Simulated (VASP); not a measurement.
# Sb2Au (Fm-3m) in VASP: a series of runs

Runs on Sb2Au. Level: r2SCAN. Tasks: single point, relaxation of cell and atoms.

Program: VASP 6.6.1. These are calculated values, not measurements. Logs are shortened: lines on timing, memory, paths and dates and some standing lists are left out, and cuts for length are marked.

## 1. The cell of the first run

Symmetry: Fm-3m, No. 225, cubic system. Conventional cell: a = 6.928 Å, b = 6.928 Å, c = 6.928 Å, α = 90.00°, β = 90.00°, γ = 90.00°. Sb (site symmetry -43m) has 4 Au at 3.00 Å and 6 Sb at 3.46 Å within 3.9 Å. Within 3.9 Å of Au (site symmetry m-3m) lie 8 Sb at 3.00 Å.

## 2. Single point, r2SCAN

POSCAR reads:

```
Sb2Au
1.0
    0.0000000000      3.4638014600      3.4638014600
    3.4638014600      0.0000000000      3.4638014600
    3.4638014600      3.4638014600      0.0000000000
Sb Au
2 1
Direct
    0.2500000000      0.2500000000      0.2500000000
    0.7500000000      0.7500000000      0.7500000000
    0.0000000000      0.0000000000      0.0000000000
```

INCAR.step1 reads:

```
PREC     = Accurate       # precision mode
ENCUT    = 520            # plane-wave cutoff, eV
ISMEAR   = -1             # smearing method
SIGMA    = 0.1            # smearing width, eV
LREAL    = False          # projectors in reciprocal space
LASPH    = True           # aspherical terms in the spheres
NELM     = 60             # most SCF steps
NBANDS   = 18             # bands
GGA      = PE             # functional
ALGO     = Normal         # electronic algorithm
EDIFF    = 1E-4           # SCF threshold, eV
LWAVE    = True           # write WAVECAR
LCHARG   = False          # write CHGCAR
```

INCAR.step2 reads:

```
PREC     = Accurate       # precision mode
ENCUT    = 520            # plane-wave cutoff, eV
EDIFF    = 1E-6           # SCF threshold, eV
ISMEAR   = -1             # smearing method
SIGMA    = 0.1            # smearing width, eV
LREAL    = False          # projectors in reciprocal space
LASPH    = True           # aspherical terms in the spheres
NELM     = 60             # most SCF steps
ALGO     = Normal         # electronic algorithm
ISIF     = 2              # what is computed and relaxed
LWAVE    = False          # write WAVECAR
LCHARG   = False          # write CHGCAR
METAGGA  = R2SCAN         # meta-GGA
LMIXTAU  = True         
NBANDS   = 18             # bands
ISTART   = 1
```

KPOINTS reads:

```
Automatic mesh
0
Gamma
  9 9 9
```

Potentials or basis: VASP PAW PBE potentials, release 64 (Sb, Au).

Started as:

```
$ cat potpaw_PBE.64/Sb/POTCAR potpaw_PBE.64/Au/POTCAR > POTCAR
$ cp INCAR.step1 INCAR
$ mpirun -np 1 vasp_std > vasp.out
$ cp INCAR.step2 INCAR
$ mpirun -np 1 vasp_std > vasp.out
```

OUTCAR:

```text
PREC = Accurate
   ENCUT = 520
   EDIFF = 1E-6
   ISMEAR = -1
   LREAL = False
   LASPH = True
   NELM = 60
   ISIF = 2
   METAGGA = R2SCAN
   ISTART = 1

 ion  position               nearest neighbor table
   1  0.250  0.250  0.250-   3 3.00   3 3.00   3 3.00   3 3.00   2 3.46   2 3.46   2 3.46   2 3.46
                             2 3.46   2 3.46
   2  0.750  0.750  0.750-   3 3.00   3 3.00   3 3.00   3 3.00   1 3.46   1 3.46   1 3.46   1 3.46
                             1 3.46   1 3.46
   3  0.000  0.000  0.000-   1 3.00   2 3.00   2 3.00   2 3.00   2 3.00   1 3.00   1 3.00   1 3.00

  LATTYP: Found a face centered cubic cell.
 ALAT       =     6.9276029200

  Lattice vectors:

 A1 = (   0.0000000000,   3.4638014600,   3.4638014600)
 A2 = (   3.4638014600,   0.0000000000,   3.4638014600)
 A3 = (   3.4638014600,   3.4638014600,   0.0000000000)

Analysis of symmetry for initial positions (statically):
=====================================================================
 Subroutine PRICEL returns:
 Original cell was already a primitive cell.

 Routine SETGRP: Setting up the symmetry group for a
 face centered cubic supercell.

 Subroutine GETGRP returns: Found 48 space group operations
 (whereof 48 operations were pure point group operations)
 out of a pool of 48 trial point group operations.

The static configuration has the point symmetry O_h .

Analysis of symmetry for dynamics (positions and initial velocities):
=====================================================================
 Subroutine PRICEL returns:
 Original cell was already a primitive cell.

 Routine SETGRP: Setting up the symmetry group for a
 face centered cubic supercell.

 Subroutine GETGRP returns: Found 48 space group operations
 (whereof 48 operations were pure point group operations)
 out of a pool of 48 trial point group operations.

The dynamic configuration has the point symmetry O_h .

 Subroutine INISYM returns: Found 48 space group operations
 (whereof 48 operations are pure point group operations),
 and found     1 'primitive' translations

----------------------------------------------------------------------------------------

                                     Primitive cell

  volume of cell :      83.1168

  direct lattice vectors                    reciprocal lattice vectors
     0.000000000  3.463801460  3.463801460    -0.144350075  0.144350075  0.144350075
[... 87 lines left out ...]
   NELM   =     60;   NELMIN=  2; NELMDL=  0     # of ELM steps
   EDIFF  = 0.1E-05   stopping-criterion for ELM
   LREAL  =      F    real-space projection
   EDIFFG = 0.1E-04   stopping-criterion for IOM
   NSW    =      0    number of steps for IOM
   IBRION =     -1    ionic relax: 0-MD 1-quasi-New 2-CG
   NFREE  =      0    steps in history (QN), initial steepest desc. (CG)
   ISIF   =      2    stress and relaxation
   ISYM   =      2    0-nonsym 1-usesym 2-fastsym
   POTIM  = 0.5000    time-step for ionic-motion
   TEBEG  =    0.0;   TEEND  =   0.0 temperature during run
   PSTRESS=    0.0 pullay stress
   NELECT =      21.0000    total number of electrons
   NUPDOWN=      -1.0000    fix difference up-down
   EMIN   =  10.00;   EMAX   =-10.00  energy-range for DOS
   EFERMI =   0.00;   METHOD = LEGACY
   ISMEAR =    -1;   SIGMA  =   0.10  broadening in eV -4-tet -1-fermi 0-gaus
   EFERMI_NEDOS =   21; number of points for ismear=-14 and -15
   IALGO  =     38    algorithm
   IMIX   =      4    mixing-type and parameters
     AMIX     =   0.40;   BMIX     =  1.00
     AMIX_MAG =   1.60;   BMIX_MAG =  1.00
  volume/ion in A,a.u.               =      27.71       186.97
  Fermi-wavevector in a.u.,A,eV,Ry     =   1.034947  1.955767 14.573419  1.071116
  Thomas-Fermi vector in A             =   2.169267
   LORBIT       =      0    0 simple, 1 ext, 2 COOP (PROOUT), +10 PAW based schemes
   METAGGA = R2SCAN    functional components
   LHFCALC =     F    Hartree Fock is set to
   AEXX    =    0.0000 exact exchange contribution
   IVDW    =     0    specifies the selected vdW correction
   LEPSILON=     F    determine dielectric tensor
   LRPA    =     F    only Hartree local field effects (RPA)
 non-spin polarized calculation
  energy-cutoff  :      520.00
  volume of cell :       83.12
 maximum number of plane-waves:      2253
   NGX = 19   NGY = 19   NGZ = 19

 number of electron      20.9999997 magnetization

 Free energy of the ion-electron system (eV)
  ---------------------------------------------------
  ext. energy  EPLUGINS =         0.00000000
  ---------------------------------------------------
  free energy    TOTEN  =      -101.53467291 eV

  energy without entropy =     -101.49336920  energy(sigma->0) =     -101.51402106

 E-fermi :   7.0122     XC(G=0): -10.5038

 val. band max:        6.9904514995   @ k =   0.1111   0.1111   0.0000
 cond. band min:       7.0390299825   @ k =   0.3333   0.1111   0.0000
 fundamental gap:      0.0485784830
 Fermi energy:         7.0122066896

 k-point     1 :       0.0000    0.0000    0.0000
  band No.  band energies     occupation
      1      -5.4747      2.00000
      2      -0.0872      2.00000
      3       0.9575      2.00000
      4       0.9575      2.00000
      5       0.9575      2.00000
      6       2.1161      2.00000
[... 481 lines left out ...]
      5       1.7583      2.00000
      6       2.2152      2.00000
[... 10 lines left out ...]
     17      15.3222      0.00000
     18      15.3247      0.00000

 [... further k-points ...]

------------------------ aborting loop because EDIFF is reached ----------------------------------------

  FORCE on cell =-STRESS in cart. coord.  units (eV):
  Direction    XX          YY          ZZ          XY          YZ          ZX
  --------------------------------------------------------------------------------------
  -------------------------------------------------------------------------------------
  Total       -1.5057604     -1.5057604     -1.5057604     -0.0000000      0.0000000      0.0000000
  in kB      -29.0253518    -29.0253518    -29.0253518     -0.0000000      0.0000000      0.0000000
  external PRESSURE =     -29.0253518 kB  Pullay stress =       0.0000000 kB

 VOLUME and BASIS-vectors are now :
 -----------------------------------------------------------------------------
  energy-cutoff  :      520.00
  volume of cell :       83.12
      direct lattice vectors                 reciprocal lattice vectors
     0.000000000  3.463801460  3.463801460    -0.144350075  0.144350075  0.144350075
     3.463801460  0.000000000  3.463801460     0.144350075 -0.144350075  0.144350075
     3.463801460  3.463801460  0.000000000     0.144350075  0.144350075 -0.144350075

 POSITION                                       TOTAL-FORCE (eV/Angst)
 -----------------------------------------------------------------------------------
      1.73190      1.73190      1.73190        -0.000000     -0.000000      0.000000
      5.19570      5.19570      5.19570         0.000000      0.000000     -0.000000
      0.00000      0.00000      0.00000        -0.000000      0.000000      0.000000
 -----------------------------------------------------------------------------------
    total drift:                               -0.000000      0.000000      0.000000

  FREE ENERGIE OF THE ION-ELECTRON SYSTEM (eV)
  ---------------------------------------------------
  free  energy   TOTEN  =      -101.5346729098 eV

  energy  without entropy=     -101.4933692050  energy(sigma->0) =     -101.51402106
```

OUTCAR.step1:

```text
PREC = Accurate
   ENCUT = 520
   ISMEAR = -1
   LREAL = False
   LASPH = True
   NELM = 60
[... 728 lines left out ...]
      1.73190      1.73190      1.73190         0.000000      0.000000     -0.000000
      5.19570      5.19570      5.19570        -0.000000     -0.000000     -0.000000
      0.00000      0.00000      0.00000         0.000000     -0.000000      0.000000
 -----------------------------------------------------------------------------------
    total drift:                               -0.000000      0.000000      0.000000

  FREE ENERGIE OF THE ION-ELECTRON SYSTEM (eV)
  ---------------------------------------------------
  free  energy   TOTEN  =       -11.3500123567 eV

  energy  without entropy=      -11.3093280002  energy(sigma->0) =      -11.32967018
```

OSZICAR.step1:

```text
N       E                     dE             d eps       ncg     rms          rms(c)
DAV:   1     0.102642808664E+03    0.10264E+03   -0.79487E+03  1260   0.942E+02
DAV:   2    -0.741775906991E+01   -0.11006E+03   -0.10576E+03  1560   0.183E+02
DAV:   3    -0.118512849410E+02   -0.44335E+01   -0.43359E+01  1444   0.389E+01
DAV:   4    -0.118922131375E+02   -0.40928E-01   -0.40875E-01  1430   0.413E+00
DAV:   5    -0.118928159568E+02   -0.60282E-03   -0.60280E-03  1452   0.525E-01    0.646E+00
DAV:   6    -0.114136194994E+02    0.47920E+00   -0.30669E+00  1322   0.154E+01    0.565E+00
DAV:   7    -0.113619346280E+02    0.51685E-01   -0.20085E-01  1300   0.415E+00    0.304E+00
DAV:   8    -0.113521780661E+02    0.97566E-02   -0.46698E-02  1352   0.136E+00    0.286E-01
DAV:   9    -0.113499207485E+02    0.22573E-02   -0.95715E-03  1318   0.924E-01    0.179E-01
DAV:  10    -0.113500123567E+02   -0.91608E-04   -0.68738E-04  1452   0.150E-01
   1 F= -.11350012E+02 E0= -.11329670E+02  d E =-.406844E-01
```

Wall time 98 s (1 thread of Intel Xeon 6975P-C (Granite Rapids), shared host); peak memory 0.25 GiB.

Results:

| Quantity | Value |
| --- | --- |
| Free energy | -101.5347 eV |
| Pressure | -2.9 GPa |
| Band gap on the k mesh | zero (an odd number of electrons rules out a gap without spin polarisation) |

Caveat: the PAW data sets were made with another functional, which shifts forces and pressure a little; spin-orbit coupling is left out, which moves the levels of the heavy elements.

## 3. Single point, r2SCAN

This run uses another cell than the first one, of 28.24 Å³/atom.

POSCAR reads:

```
Sb2Au
1.0
    0.0000000000      3.4858644800      3.4858644800
    3.4858644800      0.0000000000      3.4858644800
    3.4858644800      3.4858644800      0.0000000000
Sb Au
2 1
Direct
    0.2500000000      0.2500000000      0.2500000000
    0.7500000000      0.7500000000      0.7500000000
    0.0000000000      0.0000000000      0.0000000000
```

INCAR.step1 reads:

```
SYSTEM = Sb2Au
PREC = Accurate ; ENCUT = 520
ISMEAR = -1 ; SIGMA = 0.1
LREAL = .False. ; LASPH = .True.
NELM = 60 ; NBANDS = 18
GGA = PE ; ALGO = Normal
EDIFF = 1E-4 ; LWAVE = .True.
LCHARG = .False.
```

INCAR.step2 reads:

```
SYSTEM = Sb2Au
PREC = Accurate ; ENCUT = 520
EDIFF = 1E-6 ; ISMEAR = -1
SIGMA = 0.1 ; LREAL = .False.
LASPH = .True. ; NELM = 60
ALGO = Normal ; ISIF = 2
LWAVE = .False. ; LCHARG = .False.
METAGGA = R2SCAN ; LMIXTAU = .True.
NBANDS = 18 ; ISTART = 1
```

KPOINTS reads:

```
regular mesh
0
Gamma
  9 9 9
  0 0 0
```

Potentials or basis: VASP PAW PBE potentials, release 64 (Sb, Au).

Started as:

```
$ cat potpaw_PBE.64/Sb/POTCAR potpaw_PBE.64/Au/POTCAR > POTCAR
$ cp INCAR.step1 INCAR
$ mpirun -np 1 vasp_std > vasp.out
$ cp INCAR.step2 INCAR
$ mpirun -np 1 vasp_std > vasp.out
```

Wall time 2.5 min (1 thread of Intel Xeon 6975P-C (Granite Rapids), shared host); peak memory 0.28 GiB.

It converged, with:

```yaml
Free_energy: -101.5000 eV
Pressure: -4.1 GPa
Band_gap_on_the_k_mesh: zero (an odd number of electrons rules out a gap without spin polarisation)
```

Levels at points of the mesh, in eV from the Fermi level:
| k point | band 6 | band 7 | band 8 | band 9 | band 10 | band 11 | band 12 | band 13 | band 14 | band 15 |
| --- | --- | --- | --- | --- | --- | --- | --- | --- | --- | --- |
| (0.00, 0.00, 0.00) | -4.79 | -4.79 | -0.27 | -0.27 | -0.27 | 0.71 | 0.71 | 0.71 | 1.25 | 3.20 |

Caveat: the cell stands under tension; the PAW data sets were made with another functional, which shifts forces and pressure a little; spin-orbit coupling is left out, which moves the levels of the heavy elements.

## 4. Relaxation of cell and atoms, r2SCAN

This run uses another cell than the first one, of 24.57 Å³/atom.

POSCAR reads:

```
Sb2Au
1.0
    0.0000000000      3.3280000000      3.3280000000
    3.3280000000      0.0000000000      3.3280000000
    3.3280000000      3.3280000000      0.0000000000
Sb Au
2 1
Direct
    0.2500000000      0.2500000000      0.2500000000
    0.7500000000      0.7500000000      0.7500000000
    0.0000000000      0.0000000000      0.0000000000
```

INCAR.step1 reads:

```
PREC = Accurate ; ENCUT = 600
ISMEAR = -1 ; SIGMA = 0.1
LREAL = F ; LASPH = T
NELM = 80 ; GGA = PE
ALGO = Normal ; EDIFF = 1E-4
LWAVE = T ; LCHARG = F
```

INCAR.step2 reads:

```
PREC = Accurate ; ENCUT = 600
EDIFF = 1E-7 ; ISMEAR = -1
SIGMA = 0.1 ; LREAL = F
LASPH = T ; NELM = 80
ALGO = Normal ; ISIF = 3
LWAVE = F ; LCHARG = F
METAGGA = R2SCAN ; LMIXTAU = T
IBRION = 2 ; NSW = 80
EDIFFG = -0.01 ; ISTART = 1
```

KPOINTS reads:

```
Automatic mesh
0
Gamma
  8 8 8
```

Started as:

```
$ cat potpaw_PBE.64/Sb/POTCAR potpaw_PBE.64/Au/POTCAR > POTCAR
$ cp INCAR.step1 INCAR
$ mpirun -np 1 vasp_std > vasp.out
$ cp INCAR.step2 INCAR
$ mpirun -np 1 vasp_std > vasp.out
```

Run time: 5.8 min. Hardware: 1 thread of Intel Xeon 6975P-C (Granite Rapids), shared host; peak memory 0.29 GiB.

It converged, with:

| Item | Value |
| --- | --- |
| Free energy | -101.5674 eV |
| Relaxed volume | 26.57 Å³/atom |
| Relaxed cell | a = 4.831 Å, b = 4.831 Å, c = 4.831 Å, α = 60.00°, β = 60.00°, γ = 60.00° |
| Space group after relaxing (to 0.1 Å) | Fm-3m (No. 225) |
| Energy gained by relaxing | 43.9 meV/atom |
| Ionic steps | 4 |
| Pressure after relaxing | 0.0 GPa |
| Band gap on the k mesh | zero (an odd number of electrons rules out a gap without spin polarisation) |

The path:
```
step  energy change (eV)  largest force (eV/Å)  pressure (GPa)  volume (Å³)
   1              0.0000                0.0000            7.57        73.72
   2             -0.0021                0.0000           -5.40        86.81
   3             -0.1317                0.0000           -0.08        79.84
   4             -0.1317                0.0000            0.04        79.72
```

Final structure:
```yaml
crystal:
  lattice:
    - [0.00000, 3.41589, 3.41589]
    - [3.41589, 0.00000, 3.41589]
    - [3.41589, 3.41589, 0.00000]
  atoms:
    - { symbol: Sb, position: [0.25000, 0.25000, 0.25000] }
    - { symbol: Sb, position: [0.75000, 0.75000, 0.75000] }
    - { symbol: Au, position: [0.00000, 0.00000, 0.00000] }
```

Levels at points of the mesh, in eV from the Fermi level:
```tsv
k point	band 6	band 7	band 8	band 9	band 10	band 11	band 12	band 13	band 14
(0.00, 0.00, 0.00)	-5.19	-5.19	-0.35	-0.35	-0.35	0.60	0.60	0.60	1.45
(0.50, 0.00, 0.00)	-5.16	-5.16	-2.48	-2.25	-2.25	-1.37	0.20	0.20	4.67
(0.50, 0.50, 0.00)	-5.08	-5.03	-4.44	-4.44	-3.75	0.62	3.52	3.52	3.79
```

Caveat: the PAW data sets were made with another functional, which shifts forces and pressure a little; spin-orbit coupling is left out, which moves the levels of the heavy elements.

## 5. The runs side by side

```tsv
task	cell	k mesh	cutoff (eV)	gap on the mesh (eV)	pressure (GPa)
single point	a = 4.899 Å, angles 60.0°, 3 atoms	9 × 9 × 9	520	none	-2.9
single point	a = 4.930 Å, angles 60.0°, 3 atoms	9 × 9 × 9	520	none	-4.1
relaxation of cell and atoms	relaxed from a = 4.707 Å, angles 60.0°, 3 atoms	8 × 8 × 8	600	none	0.0
```

Alike in all rows: level r2SCAN; potentials or basis VASP PAW PBE potentials, release 64 (Sb, Au); no spin polarisation; smearing fermi-dirac 0.1 eV.

Caveats: the PAW data sets were made with another functional, which shifts forces and pressure a little; spin-orbit coupling is left out, which moves the levels of the heavy elements; the cell stands under tension (at least some runs).

Absolute energies hang on the potentials; compare differences alone.

The gap in the log of VASP goes by the Fermi energy; the results here count the filled bands.